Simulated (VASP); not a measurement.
# OsRu (P-6m2) in VASP: notebook, part 2 of 2

VASP 6.6.1. The steps go on from the part before.

### 5 Single point, PBEsol+D3(BJ)

Input file INCAR:

```
PREC     = Accurate       # precision mode
ENCUT    = 600            # plane-wave cutoff, eV
EDIFF    = 1E-6           # SCF threshold, eV
ISMEAR   = -1             # smearing method
SIGMA    = 0.05           # smearing width, eV
LREAL    = F              # projectors in reciprocal space
LASPH    = T              # aspherical terms in the spheres
NELM     = 120            # most SCF steps
ALGO     = Normal         # electronic algorithm
ISIF     = 2              # what is computed and relaxed
LWAVE    = F              # write WAVECAR
LCHARG   = F              # write CHGCAR
GGA      = PS             # functional
IVDW     = 12             # dispersion correction
NBANDS   = 18             # bands
GGA_COMPAT= F
```

Input file KPOINTS:

```
regular mesh
0
Gamma
  6 6 4
```

Input file POSCAR:

```
OsRu
1.0
    2.7270100000      0.0000000000      0.0000000000
   -1.3635050000      2.3616599364      0.0000000000
    0.0000000000      0.0000000000      4.3003200000
Ru Os
1 1
Direct
    0.0000000000      0.0000000000      0.0000000000
    0.3333333333      0.6666666667      0.5000000000
```

Potentials or basis: VASP PAW PBE potentials, release 64 (Ru_pv, Os).

Run with:

```sh
$ cat potpaw_PBE.64/Ru_pv/POTCAR potpaw_PBE.64/Os/POTCAR > POTCAR
$ mpirun -np 1 vasp_std > vasp.out
```

OUTCAR:

```text
PREC = Accurate
   ENCUT = 600
   EDIFF = 1E-6
   ISMEAR = -1
   LREAL = F
   LASPH = T
   NELM = 120
   ISIF = 2
   GGA = PS
   IVDW = 12
 IVDW          = 12

 ion  position               nearest neighbor table
   1  0.000  0.000  0.000-   2 2.66   2 2.66   2 2.66   2 2.66   2 2.66   2 2.66
   2  0.333  0.667  0.500-   1 2.66   1 2.66   1 2.66   1 2.66   1 2.66   1 2.66

  LATTYP: Found a hexagonal cell.
 ALAT       =     2.7270100000
 C/A-ratio  =     1.5769359115

  Lattice vectors:

 A1 = (   2.7270100000,   0.0000000000,   0.0000000000)
 A2 = (  -1.3635050000,   2.3616599364,   0.0000000000)
 A3 = (   0.0000000000,   0.0000000000,   4.3003200000)

Analysis of symmetry for initial positions (statically):
=====================================================================
 Subroutine PRICEL returns:
 Original cell was already a primitive cell.

 Routine SETGRP: Setting up the symmetry group for a
 hexagonal supercell.

 Subroutine GETGRP returns: Found 12 space group operations
 (whereof 12 operations were pure point group operations)
 out of a pool of 24 trial point group operations.

The static configuration has the point symmetry D_3h.

Analysis of symmetry for dynamics (positions and initial velocities):
=====================================================================
 Subroutine PRICEL returns:
 Original cell was already a primitive cell.

 Routine SETGRP: Setting up the symmetry group for a
 hexagonal supercell.

 Subroutine GETGRP returns: Found 12 space group operations
 (whereof 12 operations were pure point group operations)
 out of a pool of 24 trial point group operations.

The dynamic configuration has the point symmetry D_3h.

 Subroutine INISYM returns: Found 12 space group operations
 (whereof 12 operations are pure point group operations),
 and found     1 'primitive' translations

----------------------------------------------------------------------------------------

                                     Primitive cell

  volume of cell :      27.6952

  direct lattice vectors                    reciprocal lattice vectors
     2.727010000  0.000000000  0.000000000     0.366701992  0.211715494  0.000000000
    -1.363505000  2.361659936  0.000000000     0.000000000  0.423430988  0.000000000
     0.000000000  0.000000000  4.300320000     0.000000000  0.000000000  0.232540834

  length of vectors
     2.727010000  2.727010000  4.300320000     0.423430988  0.423430988  0.232540834

  position of ions in fractional coordinates (direct lattice)
     0.000000000  0.000000000  0.000000000
     0.333333333  0.666666667  0.500000000

  ion indices of the primitive-cell ions
   primitive index   ion index
                 1           1
                 2           2

----------------------------------------------------------------------------------------

 KPOINTS: regular mesh

Automatic generation of k-mesh.
 Grid dimensions read from file:
 generate k-points for:    6    6    4

 Generating k-lattice:

  Cartesian coordinates                     Fractional coordinates (reciprocal lattice)
     0.061116999  0.035285916  0.000000000     0.166666667 -0.000000000  0.000000000
     0.000000000  0.070571831  0.000000000     0.000000000  0.166666667  0.000000000
     0.000000000  0.000000000  0.058135209     0.000000000  0.000000000  0.250000000

  Length of vectors
     0.070571831  0.070571831  0.058135209

  Shift w.r.t. Gamma in fractional coordinates (k-lattice)
     0.000000000  0.000000000  0.000000000

 Subroutine IBZKPT returns following result:
 ===========================================

 Found     21 irreducible k-points:

 Following reciprocal coordinates:
            Coordinates               Weight
  0.000000  0.000000  0.000000      1.000000
  0.166667  0.000000  0.000000      6.000000
  0.333333  0.000000  0.000000      6.000000
  0.500000  0.000000  0.000000      3.000000
  0.166667  0.166667  0.000000      6.000000
  0.333333  0.166667  0.000000     12.000000
[... 13 lines left out ...]
  0.333333  0.166667  0.500000     12.000000
  0.333333  0.333333  0.500000      2.000000
   k-points           NKPTS =     21   k-points in BZ     NKDIM =     21   number of bands    NBANDS=     18
   number of dos      NEDOS =    301   number of ions     NIONS =      2
   total plane-waves  NPLWV =  20736
   dimension x,y,z NGX =    24 NGY =   24 NGZ =   36
   dimension x,y,z NGXF=    48 NGYF=   48 NGZF=   72
   ions per type =               1   1
   NGX,Y,Z   is equivalent  to a cutoff of  14.63, 14.63, 13.92 a.u.
   NGXF,Y,Z  is equivalent  to a cutoff of  29.26, 29.26, 27.83 a.u.
 SYSTEM =  unknown system
   PREC   = accura    normal or accurate (medium, high low for compatibility)
   ISTART =      0    job   : 0-new  1-cont  2-samecut
   ICHARG =      2    charge: 1-file 2-atom 10-const
   ISPIN  =      1    spin polarized calculation?
   LNONCOLLINEAR =      F non collinear calculations
   LSORBIT =      F    spin-orbit coupling
   LASPH  =      T    aspherical Exc in radial PAW
   ENCUT  =  600.0 eV  44.10 Ry    6.64 a.u.   5.45  5.45  8.59*2*pi/ulx,y,z
   NELM   =    120;   NELMIN=  2; NELMDL= -5     # of ELM steps
   EDIFF  = 0.1E-05   stopping-criterion for ELM
   LREAL  =      F    real-space projection
   EDIFFG = 0.1E-04   stopping-criterion for IOM
   NSW    =      0    number of steps for IOM
   IBRION =     -1    ionic relax: 0-MD 1-quasi-New 2-CG
   NFREE  =      0    steps in history (QN), initial steepest desc. (CG)
   ISIF   =      2    stress and relaxation
   ISYM   =      2    0-nonsym 1-usesym 2-fastsym
   POTIM  = 0.5000    time-step for ionic-motion
   TEBEG  =    0.0;   TEEND  =   0.0 temperature during run
   PSTRESS=    0.0 pullay stress
   NELECT =      22.0000    total number of electrons
   NUPDOWN=      -1.0000    fix difference up-down
   EMIN   =  10.00;   EMAX   =-10.00  energy-range for DOS
   EFERMI =   0.00;   METHOD = LEGACY
   ISMEAR =    -1;   SIGMA  =   0.05  broadening in eV -4-tet -1-fermi 0-gaus
   EFERMI_NEDOS =   21; number of points for ismear=-14 and -15
   IALGO  =     38    algorithm
   IMIX   =      4    mixing-type and parameters
     AMIX     =   0.40;   BMIX     =  1.00
     AMIX_MAG =   1.60;   BMIX_MAG =  1.00
  volume/ion in A,a.u.               =      13.85        93.45
  Fermi-wavevector in a.u.,A,eV,Ry     =   1.516168  2.865143 31.276618  2.298767
  Thomas-Fermi vector in A             =   2.625594
   LORBIT       =      0    0 simple, 1 ext, 2 COOP (PROOUT), +10 PAW based schemes
   GGA     = PS    functional components
   LHFCALC =     F    Hartree Fock is set to
   AEXX    =    0.0000 exact exchange contribution
   IVDW    =    12    specifies the selected vdW correction
   LEPSILON=     F    determine dielectric tensor
   LRPA    =     F    only Hartree local field effects (RPA)
 non-spin polarized calculation
  energy-cutoff  :      600.00
  volume of cell :       27.70
 maximum number of plane-waves:       954
 NGX is ok and might be reduce to    24
   NGX = 11   NGY = 11   NGZ = 17

 number of electron      22.0000003 magnetization

 Free energy of the ion-electron system (eV)
  ---------------------------------------------------
  ext. energy  EPLUGINS =         0.00000000
  ---------------------------------------------------
  free energy    TOTEN  =       -22.36599414 eV

  energy without entropy =      -22.34383684  energy(sigma->0) =      -22.35491549

 E-fermi :  11.1698     XC(G=0): -14.1885

 val. band max:       11.1145603034   @ k =   0.3333   0.0000   0.0000
 cond. band min:      11.1720854007   @ k =   0.3333   0.3333   0.2500
 fundamental gap:      0.0575250973
 Fermi energy:        11.1698410696

 k-point     1 :       0.0000    0.0000    0.0000
  band No.  band energies     occupation
      1     -32.2076      2.00000
      2     -31.6823      2.00000
      3     -31.6823      2.00000
      4       1.1020      2.00000
      5       4.1100      2.00000
      6       8.0459      2.00000
[... 10 lines left out ...]
     17      21.2311      0.00000
     18      25.3515      0.00000
[... 400 lines left out ...]
 k-point    21 :       0.3333    0.3333    0.5000
  band No.  band energies     occupation
      1     -32.1652      2.00000
      2     -32.1634      2.00000
      3     -32.1062      2.00000
      4       5.6491      2.00000
      5       5.6687      2.00000
      6       6.3250      2.00000
[... 10 lines left out ...]
     17      21.2103      0.00000
     18      21.8207      0.00000

------------------------ aborting loop because EDIFF is reached ----------------------------------------

 Edisp (eV)   -1.25612

 E8    (eV) :    -0.8768

  FORCE on cell =-STRESS in cart. coord.  units (eV):
  Direction    XX          YY          ZZ          XY          YZ          ZX
  --------------------------------------------------------------------------------------
  -------------------------------------------------------------------------------------
  Total      -1.88702    -1.88702    -2.91900     0.00000    -0.00000     0.00000
  in kB    -109.16478  -109.16478  -168.86488     0.00000    -0.00000     0.00000
  external pressure =     -129.06 kB  Pullay stress =        0.00 kB

 VOLUME and BASIS-vectors are now :
 -----------------------------------------------------------------------------
  energy-cutoff  :      600.00
  volume of cell :       27.70
      direct lattice vectors                 reciprocal lattice vectors
     2.727010000  0.000000000  0.000000000     0.366701992  0.211715494  0.000000000
    -1.363505000  2.361659936  0.000000000     0.000000000  0.423430988  0.000000000
     0.000000000  0.000000000  4.300320000     0.000000000  0.000000000  0.232540834

 POSITION                                       TOTAL-FORCE (eV/Angst)
 -----------------------------------------------------------------------------------
      0.00000      0.00000      0.00000         0.000000     -0.000000      0.000000
     -0.00000      1.57444      2.15016        -0.000000      0.000000      0.000000
 -----------------------------------------------------------------------------------
    total drift:                               -0.000000      0.000000      0.000000

  FREE ENERGIE OF THE ION-ELECTRON SYSTEM (eV)
  ---------------------------------------------------
  free  energy   TOTEN  =       -23.6221164684 eV

  energy  without entropy=      -23.5999591611  energy(sigma->0) =      -23.61103781
```

Run time: 6.4 s. Hardware: 1 thread of Intel Xeon 6975P-C (Granite Rapids), shared host; peak memory 0.16 GiB.

What came out:

| Item | Value |
| --- | --- |
| Free energy | -23.6221 eV |
| Pressure | -12.9 GPa |
| Band gap on the k mesh | zero (bands 11 and 12 overlap by 2.97 eV) |
| Dispersion energy per atom | -0.628 eV |

Stress tensor (GPa, compression positive):
```
-10.92   0.00   0.00
  0.00 -10.92   0.00
  0.00   0.00 -16.89
```

Caveat: the k points lie up to 0.44 Å⁻¹ apart, too coarse for converged energies and pressures of a metal; three body term missing; the PAW data sets were made with another functional, which shifts forces and pressure a little; spin-orbit coupling is left out, which moves the levels of the heavy elements.

### 6 Single point, PBEsol+D3(BJ)

Input file INCAR:

```
  PREC = Accurate
  ENCUT = 600
  EDIFF = 1E-6
  ISMEAR = -1
  SIGMA = 0.05
  LREAL = False
  LASPH = True
  NELM = 120
  ALGO = Normal
  ISIF = 2
  LWAVE = False
  LCHARG = True
  GGA = PS
  IVDW = 12
  LELF = True
  LVHAR = True
  NBANDS = 18
  GGA_COMPAT = False
```

Input file KPOINTS:

```
regular mesh
0
Gamma
  8 8 5
```

POSCAR is that of step 5.

Potentials or basis: VASP PAW PBE potentials, release 64 (Ru_pv, Os).

Run with:

```sh
$ cat potpaw_PBE.64/Ru_pv/POTCAR potpaw_PBE.64/Os/POTCAR > POTCAR
$ mpirun -np 1 vasp_std > vasp.out
```

It took 8.1 s on 1 thread of Intel Xeon 6975P-C (Granite Rapids), shared host; peak memory 0.17 GiB.

It converged, with:

```yaml
Free_energy: -23.7302 eV
Pressure: -14.0 GPa
Band_gap_on_the_k_mesh: zero (bands 11 and 12 overlap by 2.96 eV)
Dispersion_energy_per_atom: -0.628 eV
```

Stress tensor (GPa, compression positive):
```
-14.37   0.00   0.00
  0.00 -14.37   0.00
  0.00   0.00 -13.19
```

Levels at points of the mesh, in eV from the Fermi level:
```
           k point  band 9  band 10  band 11  band 12  band 13  band 14
(0.00, 0.00, 0.00)   -1.88    -1.88    -1.34    -1.34     0.80     1.62
(0.50, 0.00, 0.00)   -2.13    -1.50     1.54     2.46     2.73     4.19
```

Caveat: three body term missing; the cell stands under tension; the PAW data sets were made with another functional, which shifts forces and pressure a little; spin-orbit coupling is left out, which moves the levels of the heavy elements.

### 7 Overview

```csv
k mesh,gap on the mesh (eV),pressure (GPa)
3 × 3 × 2,none,-4.7
4 × 4 × 3,none,-14.0
5 × 5 × 3,none,-13.1
6 × 6 × 4,none,-12.9
8 × 8 × 5,none,-14.0
```

Alike in all rows: task single point; level PBEsol+D3(BJ); potentials or basis VASP PAW PBE potentials, release 64 (Ru_pv, Os); no spin polarisation; cell as given; cutoff (eV) 600; smearing fermi-dirac 0.05 eV.

Caveats: some runs use coarse meshes; three body term missing; the PAW data sets were made with another functional, which shifts forces and pressure a little; spin-orbit coupling is left out, which moves the levels of the heavy elements; an empty level that is flat over the whole mesh marks a ghost state of the potentials, not a band (at least some runs); the cell stands under tension (at least some runs).

Total energies depend on the potentials used, so only differences within one code and one set of settings carry meaning.
